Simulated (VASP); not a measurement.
# Mg5Pd (P-62m) in VASP: further runs

Runs on Mg5Pd. Level: PBEsol+D4. Tasks: single point.

Everything below comes from runs of VASP 6.6.1. Logs are shortened: lines on timing, memory, paths and dates and some standing lists are left out, and cuts for length are marked.

## (1) The cell of the first run

The structure is hexagonal, space group P-62m (No. 189). The conventional cell has a = 5.259 Å, b = 5.259 Å, c = 4.822 Å, α = 90.00°, β = 90.00°, γ = 120.00°. Mg (site symmetry m2m) has 10 Mg at 2.85 to 3.13 Å and 2 Pd at 2.92 Å within 3.8 Å. Mg (site symmetry -6) has 9 Mg at 3.01 to 3.04 Å and 3 Pd at 3.04 Å within 4.0 Å. Pd (site symmetry -62m) has 12 Mg at 2.92 to 3.04 Å within 3.8 Å.

## (2) Single point, PBEsol+D4

Contents of INCAR:

```
ALGO = Normal
EDIFF = 1E-7
ENCUT = 520
GGA = PS
ISIF = 2
ISMEAR = 1
IVDW = 13
LASPH = True
LCHARG = False
LREAL = False
LWAVE = False
NBANDS = 19
NELM = 100
PREC = Accurate
SIGMA = 0.1
```

Contents of KPOINTS:

```
k-points
0
Gamma
  6 6 5
```

Contents of POSCAR:

```
Mg5Pd
1.0
    5.2589420000      0.0000000000      0.0000000000
   -2.6294710000      4.5543780000      0.0000000000
    0.0000000000      0.0000000000      4.8219000000
Mg Pd
5 1
Direct
    0.3130350000      0.0000000000      0.5000000000
    0.6869650000      0.6869650000      0.5000000000
    0.0000000000      0.3130350000      0.5000000000
    0.3333333333      0.6666666667      0.0000000000
    0.6666666667      0.3333333333      0.0000000000
    0.0000000000      0.0000000000      0.0000000000
```

Potentials or basis: VASP PAW PBE potentials, release 64 (Mg, Pd).

Command:

```bash
$ cat potpaw_PBE.64/Mg/POTCAR potpaw_PBE.64/Pd/POTCAR > POTCAR
$ mpirun -np 1 vasp_std > vasp.out
```

OUTCAR:

```text
EDIFF = 1E-7
   ENCUT = 520
   GGA = PS
   ISIF = 2
   ISMEAR = 1
   IVDW = 13
   LASPH = True
   LREAL = False
   NELM = 100
   PREC = Accurate

 ion  position               nearest neighbor table
   1  0.313  0.000  0.500-   3 2.85   2 2.85   6 2.92   6 2.92   4 3.01   4 3.01   5 3.01   5 3.01
                             3 3.13   2 3.13   3 3.13   2 3.13
   2  0.687  0.687  0.500-   1 2.85   3 2.85   6 2.92   6 2.92   4 3.01   4 3.01   5 3.01   5 3.01
                             1 3.13   3 3.13   3 3.13   1 3.13
   3  0.000  0.313  0.500-   1 2.85   2 2.85   6 2.92   6 2.92   5 3.01   5 3.01   4 3.01   4 3.01
                             1 3.13   2 3.13   2 3.13   1 3.13
   4  0.333  0.667  0.000-   2 3.01   2 3.01   1 3.01   1 3.01   3 3.01   3 3.01   6 3.04   5 3.04
                             6 3.04   5 3.04   5 3.04   6 3.04
   5  0.667  0.333  0.000-   3 3.01   3 3.01   1 3.01   1 3.01   2 3.01   2 3.01   6 3.04   4 3.04
                             6 3.04   4 3.04   4 3.04   6 3.04
   6  0.000  0.000  0.000-   1 2.92   1 2.92   3 2.92   2 2.92   2 2.92   3 2.92   5 3.04   4 3.04
                             5 3.04   4 3.04   5 3.04   4 3.04

  LATTYP: Found a hexagonal cell.
 ALAT       =     5.2589420000
 C/A-ratio  =     0.9168954516

  Lattice vectors:

 A1 = (   5.2589420000,   0.0000000000,   0.0000000000)
 A2 = (  -2.6294710000,   4.5543780000,   0.0000000000)
 A3 = (   0.0000000000,   0.0000000000,   4.8219000000)

Analysis of symmetry for initial positions (statically):
=====================================================================
 Subroutine PRICEL returns:
 Original cell was already a primitive cell.

 Routine SETGRP: Setting up the symmetry group for a
 hexagonal supercell.

 Subroutine GETGRP returns: Found 12 space group operations
 (whereof 12 operations were pure point group operations)
 out of a pool of 24 trial point group operations.

The static configuration has the point symmetry D_3h.

Analysis of symmetry for dynamics (positions and initial velocities):
=====================================================================
 Subroutine PRICEL returns:
 Original cell was already a primitive cell.

 Routine SETGRP: Setting up the symmetry group for a
 hexagonal supercell.

 Subroutine GETGRP returns: Found 12 space group operations
 (whereof 12 operations were pure point group operations)
 out of a pool of 24 trial point group operations.

The dynamic configuration has the point symmetry D_3h.

 Subroutine INISYM returns: Found 12 space group operations
 (whereof 12 operations are pure point group operations),
 and found     1 'primitive' translations

----------------------------------------------------------------------------------------

                                     Primitive cell

  volume of cell :     115.4903

  direct lattice vectors                    reciprocal lattice vectors
     5.258942000  0.000000000  0.000000000     0.190152316  0.109784476  0.000000000
    -2.629471000  4.554378000  0.000000000     0.000000000  0.219568951  0.000000000
     0.000000000  0.000000000  4.821900000     0.000000000  0.000000000  0.207387130

  length of vectors
     5.258942000  5.258942546  4.821900000     0.219568974  0.219568951  0.207387130

  position of ions in fractional coordinates (direct lattice)
     0.313035000  0.000000000  0.500000000
     0.686965000  0.686965000  0.500000000
     0.000000000  0.313035000  0.500000000
     0.333333333  0.666666667  0.000000000
     0.666666667  0.333333333  0.000000000
     0.000000000  0.000000000  0.000000000

  ion indices of the primitive-cell ions
   primitive index   ion index
                 1           1
                 2           2
                 3           3
                 4           4
                 5           5
                 6           6

----------------------------------------------------------------------------------------

 KPOINTS: k-points

Automatic generation of k-mesh.
 Grid dimensions read from file:
 generate k-points for:    6    6    5

 Generating k-lattice:

  Cartesian coordinates                     Fractional coordinates (reciprocal lattice)
     0.031692053  0.018297413  0.000000000     0.166666667  0.000000000  0.000000000
     0.000000000  0.036594825  0.000000000     0.000000000  0.166666667  0.000000000
     0.000000000  0.000000000  0.041477426     0.000000000  0.000000000  0.200000000

  Length of vectors
     0.036594829  0.036594825  0.041477426

  Shift w.r.t. Gamma in fractional coordinates (k-lattice)
     0.000000000  0.000000000  0.000000000

 Subroutine IBZKPT returns following result:
 ===========================================

 Found     21 irreducible k-points:

 Following reciprocal coordinates:
            Coordinates               Weight
  0.000000  0.000000  0.000000      1.000000
  0.166667  0.000000  0.000000      6.000000
  0.333333  0.000000  0.000000      6.000000
  0.500000  0.000000  0.000000      3.000000
  0.166667  0.166667  0.000000      6.000000
  0.333333  0.166667  0.000000     12.000000
[... 13 lines left out ...]
  0.333333  0.166667  0.400000     24.000000
  0.333333  0.333333  0.400000      4.000000
   k-points           NKPTS =     21   k-points in BZ     NKDIM =     21   number of bands    NBANDS=     19
   number of dos      NEDOS =    301   number of ions     NIONS =      6
   total plane-waves  NPLWV =  57600
   dimension x,y,z NGX =    40 NGY =   40 NGZ =   36
   dimension x,y,z NGXF=    80 NGYF=   80 NGZF=   72
   ions per type =               5   1
   NGX,Y,Z   is equivalent  to a cutoff of  12.64, 12.64, 12.41 a.u.
   NGXF,Y,Z  is equivalent  to a cutoff of  25.29, 25.29, 24.82 a.u.
 SYSTEM =  unknown system
   PREC   = accura    normal or accurate (medium, high low for compatibility)
   ISTART =      0    job   : 0-new  1-cont  2-samecut
   ICHARG =      2    charge: 1-file 2-atom 10-const
   ISPIN  =      1    spin polarized calculation?
   LNONCOLLINEAR =      F non collinear calculations
   LSORBIT =      F    spin-orbit coupling
   LASPH  =      T    aspherical Exc in radial PAW
   ENCUT  =  520.0 eV  38.22 Ry    6.18 a.u.   9.78  9.78  8.97*2*pi/ulx,y,z
   NELM   =    100;   NELMIN=  2; NELMDL= -5     # of ELM steps
   EDIFF  = 0.1E-06   stopping-criterion for ELM
   LREAL  =      F    real-space projection
   EDIFFG = 0.1E-05   stopping-criterion for IOM
   NSW    =      0    number of steps for IOM
   IBRION =     -1    ionic relax: 0-MD 1-quasi-New 2-CG
   NFREE  =      0    steps in history (QN), initial steepest desc. (CG)
   ISIF   =      2    stress and relaxation
   ISYM   =      2    0-nonsym 1-usesym 2-fastsym
   POTIM  = 0.5000    time-step for ionic-motion
   TEBEG  =    0.0;   TEEND  =   0.0 temperature during run
   PSTRESS=    0.0 pullay stress
   NELECT =      20.0000    total number of electrons
   NUPDOWN=      -1.0000    fix difference up-down
   EMIN   =  10.00;   EMAX   =-10.00  energy-range for DOS
   EFERMI =   0.00;   METHOD = LEGACY
   ISMEAR =     1;   SIGMA  =   0.10  broadening in eV -4-tet -1-fermi 0-gaus
   EFERMI_NEDOS =   21; number of points for ismear=-14 and -15
   IALGO  =     38    algorithm
   IMIX   =      4    mixing-type and parameters
     AMIX     =   0.40;   BMIX     =  1.00
     AMIX_MAG =   1.60;   BMIX_MAG =  1.00
  volume/ion in A,a.u.               =      19.25       129.89
  Fermi-wavevector in a.u.,A,eV,Ry     =   0.912507  1.724388 11.329154  0.832669
  Thomas-Fermi vector in A             =   2.036911
   LORBIT       =      0    0 simple, 1 ext, 2 COOP (PROOUT), +10 PAW based schemes
   GGA     = PS    functional components
   LHFCALC =     F    Hartree Fock is set to
   AEXX    =    0.0000 exact exchange contribution
   IVDW    =    13    specifies the selected vdW correction
   LEPSILON=     F    determine dielectric tensor
   LRPA    =     F    only Hartree local field effects (RPA)
 non-spin polarized calculation
 Methfessel and Paxton  Order N= 1 SIGMA  =   0.10
  energy-cutoff  :      520.00
  volume of cell :      115.49
 maximum number of plane-waves:      3137
 NGX is ok and might be reduce to    40
   NGX = 19   NGY = 19   NGZ = 17

 number of electron      19.9999993 magnetization

 Free energy of the ion-electron system (eV)
  ---------------------------------------------------
  ext. energy  EPLUGINS =         0.00000000
  ---------------------------------------------------
  free energy    TOTEN  =       -15.95118270 eV

  energy without entropy =      -15.95327823  energy(sigma->0) =      -15.95188121

 E-fermi :   4.1389     XC(G=0):  -9.5284

 val. band max:        3.8825158914   @ k =   0.0000   0.0000   0.2000
 cond. band min:       4.1754772739   @ k =   0.0000   0.0000   0.2000
 fundamental gap:      0.2929613825
 Fermi energy:         4.1388748280

 k-point     1 :       0.0000    0.0000    0.0000
  band No.  band energies     occupation
      1      -3.3779      2.00000
      2       0.3637      2.00000
      3       0.8149      2.00000
      4       0.8149      2.00000
      5       1.2006      2.00000
      6       1.2006      2.00000
[... 11 lines left out ...]
     18       9.4248      0.00000
     19       9.8131      0.00000

 k-point     2 :       0.1667    0.0000    0.0000
  band No.  band energies     occupation
      1      -3.1721      2.00000
      2       0.3444      2.00000
      3       0.6048      2.00000
      4       0.8878      2.00000
      5       1.1210      2.00000
      6       1.1898      2.00000
[... 11 lines left out ...]
     18       8.9885      0.00000
     19       9.3531      0.00000

 k-point     3 :       0.3333    0.0000    0.0000
  band No.  band energies     occupation
      1      -2.5639      2.00000
      2      -0.3672      2.00000
      3       0.3795      2.00000
      4       1.0027      2.00000
      5       1.0866      2.00000
      6       1.1684      2.00000
[... 368 lines left out ...]
      1      -1.0060      2.00000
      2      -0.1167      2.00000
      3       0.1807      2.00000
      4       0.5923      2.00000
      5       0.6822      2.00000
      6       1.2472      2.00000
[... 11 lines left out ...]
     18      10.6412      0.00000
     19      11.2794      0.00000

 k-point    21 :       0.3333    0.3333    0.4000
  band No.  band energies     occupation
      1      -0.2755      2.00000
      2      -0.2755      2.00000
      3       0.0561      2.00000
      4       0.5331      2.00000
      5       0.5331      2.00000
      6       1.0116      2.00000
[... 11 lines left out ...]
     18      11.2694      0.00000
     19      11.2694      0.00000

------------------------ aborting loop because EDIFF is reached ----------------------------------------

  DFT-D4 for vdW energy calculation

  Edisp (eV):   -0.43461

  FORCE on cell =-STRESS in cart. coord.  units (eV):
  Direction    XX          YY          ZZ          XY          YZ          ZX
  --------------------------------------------------------------------------------------
  -------------------------------------------------------------------------------------
  Total      -0.33554    -0.33554    -0.78135     0.00000     0.00000     0.00000
  in kB      -4.65485    -4.65485   -10.83950     0.00000     0.00000     0.00000
  external pressure =       -6.72 kB  Pullay stress =        0.00 kB

 VOLUME and BASIS-vectors are now :
 -----------------------------------------------------------------------------
  energy-cutoff  :      520.00
  volume of cell :      115.49
      direct lattice vectors                 reciprocal lattice vectors
     5.258942000  0.000000000  0.000000000     0.190152316  0.109784476  0.000000000
    -2.629471000  4.554378000  0.000000000     0.000000000  0.219568951  0.000000000
     0.000000000  0.000000000  4.821900000     0.000000000  0.000000000  0.207387130

 POSITION                                       TOTAL-FORCE (eV/Angst)
 -----------------------------------------------------------------------------------
      1.64623      0.00000      2.41095         0.081911     -0.000000      0.000000
      1.80635      3.12870      2.41095        -0.040956     -0.070937     -0.000000
     -0.82312      1.42568      2.41095        -0.040956      0.070937      0.000000
     -0.00000      3.03625      0.00000         0.000000      0.000000      0.000000
      2.62947      1.51813      0.00000         0.000000     -0.000000      0.000000
      0.00000      0.00000      0.00000         0.000000     -0.000000      0.000000
 -----------------------------------------------------------------------------------
    total drift:                               -0.000001     -0.000000      0.000000

  FREE ENERGIE OF THE ION-ELECTRON SYSTEM (eV)
  ---------------------------------------------------
  free  energy   TOTEN  =       -16.3857972486 eV

  energy  without entropy=      -16.3878927843  energy(sigma->0) =      -16.38649576
```

Wall time 29 s (1 thread of Intel Xeon Platinum 8559C (Emerald Rapids), shared host); peak memory 0.24 GiB.

What came out:

```yaml
Free_energy: -16.3858 eV
Pressure: -0.7 GPa
Largest_force: 0.082 eV/Å
Band_gap_on_the_k_mesh: zero (bands 10 and 11 overlap by 3.07 eV)
Dispersion_energy_per_atom: -0.072 eV
```

Forces in eV/Å, atoms in the order of the input:
```
Mg   0.082  0.000  0.000
Mg  -0.041 -0.071  0.000
Mg  -0.041  0.071  0.000
Mg   0.000  0.000  0.000
Mg   0.000  0.000  0.000
Pd   0.000  0.000  0.000
```

Levels at points of the mesh, in eV from the Fermi level:
| k point | band 6 | band 7 | band 8 | band 9 | band 10 | band 11 | band 12 | band 13 | band 14 | band 15 |
| --- | --- | --- | --- | --- | --- | --- | --- | --- | --- | --- |
| (0.00, 0.00, 0.00) | -2.94 | -1.46 | -0.53 | -0.46 | -0.28 | -0.28 | 0.63 | 0.63 | 1.15 | 4.84 |
| (0.50, 0.00, 0.00) | -2.93 | -2.88 | -2.09 | -1.15 | 0.28 | 0.96 | 0.97 | 2.06 | 3.46 | 4.24 |

Caveat: the PAW data sets were made with another functional, which shifts forces and pressure a little.

(Part 1 of 2 ends here.)
